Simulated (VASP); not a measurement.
# MnSe (F-43m) in VASP: single point with HSE06

Aim: the single point of MnSe with HSE06.

All numbers are computed with VASP 6.6.1; they aren't measurements. Logs are shortened: lines on timing, memory, paths and dates and some standing lists are left out, and cuts for length are marked.

### 1 The crystal as given

It takes space group F-43m (No. 216, cubic). Conventional cell: a = 5.820 Å, b = 5.820 Å, c = 5.820 Å, α = 90.00°, β = 90.00°, γ = 90.00°. Around Mn (site symmetry -43m) lie 4 Se at 2.52 Å. Se (site symmetry -43m) is surrounded by 4 Mn at 2.52 Å.

### 2 Single point, HSE06, collinear spin, ferromagnetic start

File POSCAR:

```
MnSe
1.0
    0.0000000000      2.9099991700      2.9099991700
    2.9099991700      0.0000000000      2.9099991700
    5.8199983400      5.8199983400      0.0000000000
Mn Se
2 2
Direct
    0.0000000000      0.0000000000      0.0000000000
    0.0000000000      0.0000000000      0.5000000000
    0.7500000000      0.7500000000      0.3750000000
    0.7500000000      0.7500000000      0.8750000000
```

File INCAR.step1:

```
PREC = Accurate
ENCUT = 450
EDIFF = 1E-5
ISMEAR = 0
SIGMA = 0.05
LREAL = F
LASPH = T
NELM = 80
ALGO = Normal
ISIF = 2
LWAVE = T
LCHARG = F
ISPIN = 2
MAGMOM = 5 5 0 0
LORBIT = 11
LMAXMIX = 4
TIME = 0.4
GGA = PE
```

File INCAR.step2:

```
PREC = Accurate
ENCUT = 450
EDIFF = 1E-5
ISMEAR = 0
SIGMA = 0.05
LREAL = F
LASPH = T
NELM = 80
ALGO = Damped
ISIF = 2
LWAVE = F
LCHARG = F
ISPIN = 2
MAGMOM = 5 5 0 0
LORBIT = 11
LMAXMIX = 4
GGA = PE
LHFCALC = T
HFSCREEN = 0.2
PRECFOCK = Fast
TIME = 0.4
ISTART = 1
```

File KPOINTS:

```
Automatic mesh
0
Gamma
  5 5 3
```

Potentials or basis: VASP PAW PBE potentials, release 64 (Mn_pv, Se).

Command:

```sh
$ cat potpaw_PBE.64/Mn_pv/POTCAR potpaw_PBE.64/Se/POTCAR > POTCAR
$ cp INCAR.step1 INCAR
$ mpirun -np 1 vasp_std > vasp.out
$ cp INCAR.step2 INCAR
$ mpirun -np 1 vasp_std > vasp.out
```

OUTCAR:

```text
PREC = Accurate
   ENCUT = 450
   EDIFF = 1E-5
   ISMEAR = 0
   LREAL = F
   LASPH = T
   NELM = 80
   ISIF = 2
   ISPIN = 2
   LORBIT = 11
   GGA = PE
   LHFCALC = T
   HFSCREEN = 0.2
   PRECFOCK = Fast
   ISTART = 1

 ion  position               nearest neighbor table
   1  0.000  0.000  0.000-   4 2.52   4 2.52   3 2.52   4 2.52
   2  0.000  0.000  0.500-   3 2.52   3 2.52   3 2.52   4 2.52
   3  0.750  0.750  0.375-   1 2.52   2 2.52   2 2.52   2 2.52
   4  0.750  0.750  0.875-   1 2.52   2 2.52   1 2.52   1 2.52

  LATTYP: Found a trigonal (rhomboedric) cell.
 ALAT       =     7.1280131184
 COS(alpha) =     0.8333333333

  Lattice vectors:

 A1 = (   5.8199983400,   2.9099991700,  -2.9099991700)
 A2 = (   2.9099991700,   2.9099991700,  -5.8199983400)
 A3 = (   2.9099991700,   5.8199983400,  -2.9099991700)

Analysis of symmetry for initial positions (statically):
=====================================================================
 Subroutine PRICEL returns following result:

  LATTYP: Found a face centered cubic cell.
 ALAT       =     5.8199983400
[... 12 lines left out ...]
 Subroutine GETGRP returns: Found  6 space group operations
 (whereof  6 operations were pure point group operations)
 out of a pool of 12 trial point group operations.

The static configuration has the point symmetry C_3v.

Analysis of symmetry for dynamics (positions and initial velocities):
=====================================================================
 Subroutine PRICEL returns following result:

  LATTYP: Found a face centered cubic cell.
 ALAT       =     5.8199983400
[... 12 lines left out ...]
 Subroutine GETGRP returns: Found  6 space group operations
 (whereof  6 operations were pure point group operations)
 out of a pool of 12 trial point group operations.

The dynamic configuration has the point symmetry C_3v.

Analysis of structural, dynamic, and magnetic symmetry:
=====================================================================
 Subroutine PRICEL returns following result:

  LATTYP: Found a face centered cubic cell.
 ALAT       =     5.8199983400
[... 12 lines left out ...]
 Subroutine GETGRP returns: Found  6 space group operations
 (whereof  6 operations were pure point group operations)
 out of a pool of 12 trial point group operations.

The overall configuration has the point symmetry C_3v.

 Subroutine INISYM returns: Found  6 space group operations
 (whereof  6 operations are pure point group operations),
 and found     2 'primitive' translations

----------------------------------------------------------------------------------------

                                     Primitive cell

  volume of cell :      49.2843

  direct lattice vectors                    reciprocal lattice vectors
     0.000000000  2.909999170  2.909999170    -0.171821355  0.171821355  0.171821355
     2.909999170  0.000000000  2.909999170     0.171821355 -0.171821355  0.171821355
     2.909999170  2.909999170  0.000000000     0.171821355  0.171821355 -0.171821355

  length of vectors
     4.115360293  4.115360293  4.115360293     0.297603316  0.297603316  0.297603316

  position of ions in fractional coordinates (direct lattice)
     0.000000000  0.000000000  0.000000000
     0.750000000  0.750000000  0.750000000

  ion indices of the primitive-cell ions
   primitive index   ion index
                 1           1
                 2           4

----------------------------------------------------------------------------------------

 KPOINTS: Automatic mesh

Automatic generation of k-mesh.
 Grid dimensions read from file:
 generate k-points for:    5    5    3

 Generating k-lattice:

  Cartesian coordinates                     Fractional coordinates (reciprocal lattice)
    -0.034364271  0.034364271  0.034364271     0.200000000  0.000000000  0.000000000
     0.034364271 -0.034364271  0.034364271     0.000000000  0.200000000  0.000000000
[... 41 lines left out ...]
  0.400000  0.200000  0.000000      4.000000
 -0.400000  0.200000  0.000000      4.000000
[... 16 lines left out ...]
 -0.200000 -0.400000  0.333333      4.000000
 -0.200000 -0.200000  0.333333      2.000000
   k-points           NKPTS =     24   k-points in BZ     NKDIM =     75   number of bands    NBANDS=     28
   number of dos      NEDOS =    301   number of ions     NIONS =      4
   total plane-waves  NPLWV =  47040
   dimension x,y,z NGX =    28 NGY =   28 NGZ =   60
   dimension x,y,z NGXF=    56 NGYF=   56 NGZF=  120
   ions per type =               2   2
   NGX,Y,Z   is equivalent  to a cutoff of  11.31, 11.31, 12.12 a.u.
   NGXF,Y,Z  is equivalent  to a cutoff of  22.62, 22.62, 24.24 a.u.
 SYSTEM =  unknown system
   PREC   = accura    normal or accurate (medium, high low for compatibility)
   ISTART =      1    job   : 0-new  1-cont  2-samecut
   ICHARG =      0    charge: 1-file 2-atom 10-const
   ISPIN  =      2    spin polarized calculation?
   LNONCOLLINEAR =      F non collinear calculations
   LSORBIT =      F    spin-orbit coupling
   LASPH  =      T    aspherical Exc in radial PAW
   ENCUT  =  450.0 eV  33.07 Ry    5.75 a.u.   7.12  7.12 14.24*2*pi/ulx,y,z
   NELM   =     80;   NELMIN=  2; NELMDL=  0     # of ELM steps
   EDIFF  = 0.1E-04   stopping-criterion for ELM
   LREAL  =      F    real-space projection
   EDIFFG = 0.1E-03   stopping-criterion for IOM
   NSW    =      0    number of steps for IOM
   IBRION =     -1    ionic relax: 0-MD 1-quasi-New 2-CG
   NFREE  =      0    steps in history (QN), initial steepest desc. (CG)
   ISIF   =      2    stress and relaxation
   ISYM   =      3    0-nonsym 1-usesym 2-fastsym
   POTIM  = 0.5000    time-step for ionic-motion
   TEBEG  =    0.0;   TEEND  =   0.0 temperature during run
   PSTRESS=    0.0 pullay stress
   NELECT =      38.0000    total number of electrons
   NUPDOWN=      -1.0000    fix difference up-down
   EMIN   =  10.00;   EMAX   =-10.00  energy-range for DOS
   EFERMI =   0.00;   METHOD = LEGACY
   ISMEAR =     0;   SIGMA  =   0.05  broadening in eV -4-tet -1-fermi 0-gaus
   EFERMI_NEDOS =   21; number of points for ismear=-14 and -15
   IALGO  =     53    algorithm
   IMIX   =      4    mixing-type and parameters
     AMIX     =   0.40;   BMIX     =  1.00
     AMIX_MAG =   1.60;   BMIX_MAG =  1.00
  volume/ion in A,a.u.               =      24.64       166.29
  Fermi-wavevector in a.u.,A,eV,Ry     =   1.191488  2.251587 19.315439  1.419645
  Thomas-Fermi vector in A             =   2.327549
   LORBIT       =     11    0 simple, 1 ext, 2 COOP (PROOUT), +10 PAW based schemes
   GGA     = PE    functional components
   LHFCALC =     T    Hartree Fock is set to
   PRECFOCK=fast      Normal, Fast or Accurate (Low or Medium for compatibility)
   ENCUT4O =  -1.0   cutoff for four orbital integrals eV
   NKREDX  =     1    reduce k-point grid by
   NKREDY  =     1    reduce k-point grid by
   NKREDZ  =     1    reduce k-point grid by
   AEXX    =    0.2500 exact exchange contribution
   HFSCREEN=    0.2000 screening length (either q_TF or 0.3 A-1)
   HFSCREENC=   0.2000 screening length for correlation (either q_TF or 0.3 A-1)
   ENCUTFOCK=  -1.0 apply spherical cutoff to Coloumb kernel
   IVDW    =     0    specifies the selected vdW correction
   LEPSILON=     F    determine dielectric tensor
   LRPA    =     F    only Hartree local field effects (RPA)
 spin polarized calculation
 Gauss-broadening in eV      SIGMA  =   0.05
  energy-cutoff  :      450.00
  volume of cell :       98.57
 maximum number of plane-waves:      2150
  NGX = 16; NGY = 16; NGZ = 32
   NGX = 15   NGY = 15   NGZ = 29

 number of electron      38.0000015 magnetization       9.9928221

 number of electron      38.0000015 magnetization      10.0000007

 Free energy of the ion-electron system (eV)
  ---------------------------------------------------
  ext. energy  EPLUGINS =         0.00000000
  ---------------------------------------------------
  free energy    TOTEN  =       -38.99982651 eV

  energy without entropy =      -38.99982651  energy(sigma->0) =      -38.99982651

 E-fermi :   3.6337     XC(G=0):  -7.5699

 val. band max:        3.2259099411   @ k =   0.0000   0.0000   0.0000
 cond. band min:       4.9045953749   @ k =   0.0000   0.0000   0.0000
 fundamental gap:      1.6786854338
 Fermi energy:         3.6337308069

 spin component 1

 k-point     1 :       0.0000    0.0000    0.0000
  band No.  band energies     occupation
      1     -51.8585      1.00000
      2     -51.8569      1.00000
      3     -51.8568      1.00000
      4     -51.8568      1.00000
      5     -51.8567      1.00000
      6     -51.8567      1.00000
[... 733 lines left out ...]
     27       9.0076      0.00000
     28       9.7355      0.00000
 Fermi energy:         3.6337308069

 spin component 2

 k-point     1 :       0.0000    0.0000    0.0000
  band No.  band energies     occupation
      1     -45.2441      1.00000
      2     -45.2386      1.00000
      3     -45.2386      1.00000
      4     -45.2373      1.00000
      5     -45.2371      1.00000
      6     -45.2370      1.00000
[... 733 lines left out ...]
     27      10.5909      0.00000
     28      11.0001      0.00000

------------------------ aborting loop because EDIFF is reached ----------------------------------------

  FORCE on cell =-STRESS in cart. coord.  units (eV):
  Direction    XX          YY          ZZ          XY          YZ          ZX
  --------------------------------------------------------------------------------------
  -------------------------------------------------------------------------------------
  Total        2.5762478      2.5762478      2.5762478     -0.0098748      0.0098748      0.0098748
  in kB       41.8754636     41.8754636     41.8754636     -0.1605089      0.1605089      0.1605089
  external PRESSURE =      41.8754636 kB  Pullay stress =       0.0000000 kB

 VOLUME and BASIS-vectors are now :
 -----------------------------------------------------------------------------
  energy-cutoff  :      450.00
  volume of cell :       98.57
      direct lattice vectors                 reciprocal lattice vectors
     0.000000000  2.909999170  2.909999170    -0.171821355  0.171821355  0.171821355
     2.909999170  0.000000000  2.909999170     0.171821355 -0.171821355  0.171821355
     5.819998340  5.819998340  0.000000000     0.085910677  0.085910677 -0.085910677

 POSITION                                       TOTAL-FORCE (eV/Angst)
 -----------------------------------------------------------------------------------
      0.00000      0.00000      0.00000         0.000561      0.000561     -0.000561
      2.91000      2.91000      0.00000         0.000561      0.000561     -0.000561
      4.36500      4.36500      4.36500        -0.000561     -0.000561      0.000561
      7.27500      7.27500      4.36500        -0.000561     -0.000561      0.000561
 -----------------------------------------------------------------------------------
    total drift:                                0.001270      0.001539      0.002971

  FREE ENERGIE OF THE ION-ELECTRON SYSTEM (eV)
  ---------------------------------------------------
  free  energy   TOTEN  =       -38.9998265067 eV

  energy  without entropy=      -38.9998265067  energy(sigma->0) =      -38.99982651

 total charge

# of ion       s       p       d       tot
------------------------------------------
    1        0.268   6.215   4.864  11.347
    2        0.268   6.215   4.864  11.347
    3        1.439   2.560   0.024   4.023
    4        1.439   2.560   0.024   4.023
--------------------------------------------------
tot          3.414  17.549   9.776  30.740

 magnetization (x)

# of ion       s       p       d       tot
------------------------------------------
    1        0.047   0.060   4.428   4.536
    2        0.047   0.060   4.428   4.536
    3        0.007   0.024   0.016   0.048
    4        0.007   0.024   0.016   0.048
--------------------------------------------------
tot          0.109   0.169   8.889   9.167
```

Run time: 3 h. Hardware: 1 thread of Intel Xeon Platinum 8488C (Sapphire Rapids), shared host; peak memory 0.48 GiB.

What came out:

* Free energy: -38.9998 eV
* Pressure: 4.2 GPa
* Band gap on the k mesh: 1.68 eV
* Net moment: 10.00 μB per cell
* Site moments: Mn +4.54; Se +0.05 μB
* Valence electrons inside the program's atomic spheres: Mn 11.35; Se 4.02

Levels at points of the mesh, in eV from the valence-band top:
Spin up:
| k point | band 22 | band 23 | band 24 | band 25 | band 26 | band 27 |
| --- | --- | --- | --- | --- | --- | --- |
| (0.00, 0.00, 0.00) | 0.00 | 0.00 | 0.00 | 1.68 | 3.53 | 6.52 |
Spin down:
```tsv
k point	band 12	band 13	band 14	band 15	band 16	band 17
(0.00, 0.00, 0.00)	-2.75	-2.75	-2.75	2.64	2.93	3.18
```

Caveat: the PAW data sets were made with another functional, which shifts forces and pressure a little; an odd mesh through Γ misses points on the zone boundary, where band edges often lie; only a ferromagnetic start was run, and an antiferromagnetic order may lie lower in energy.
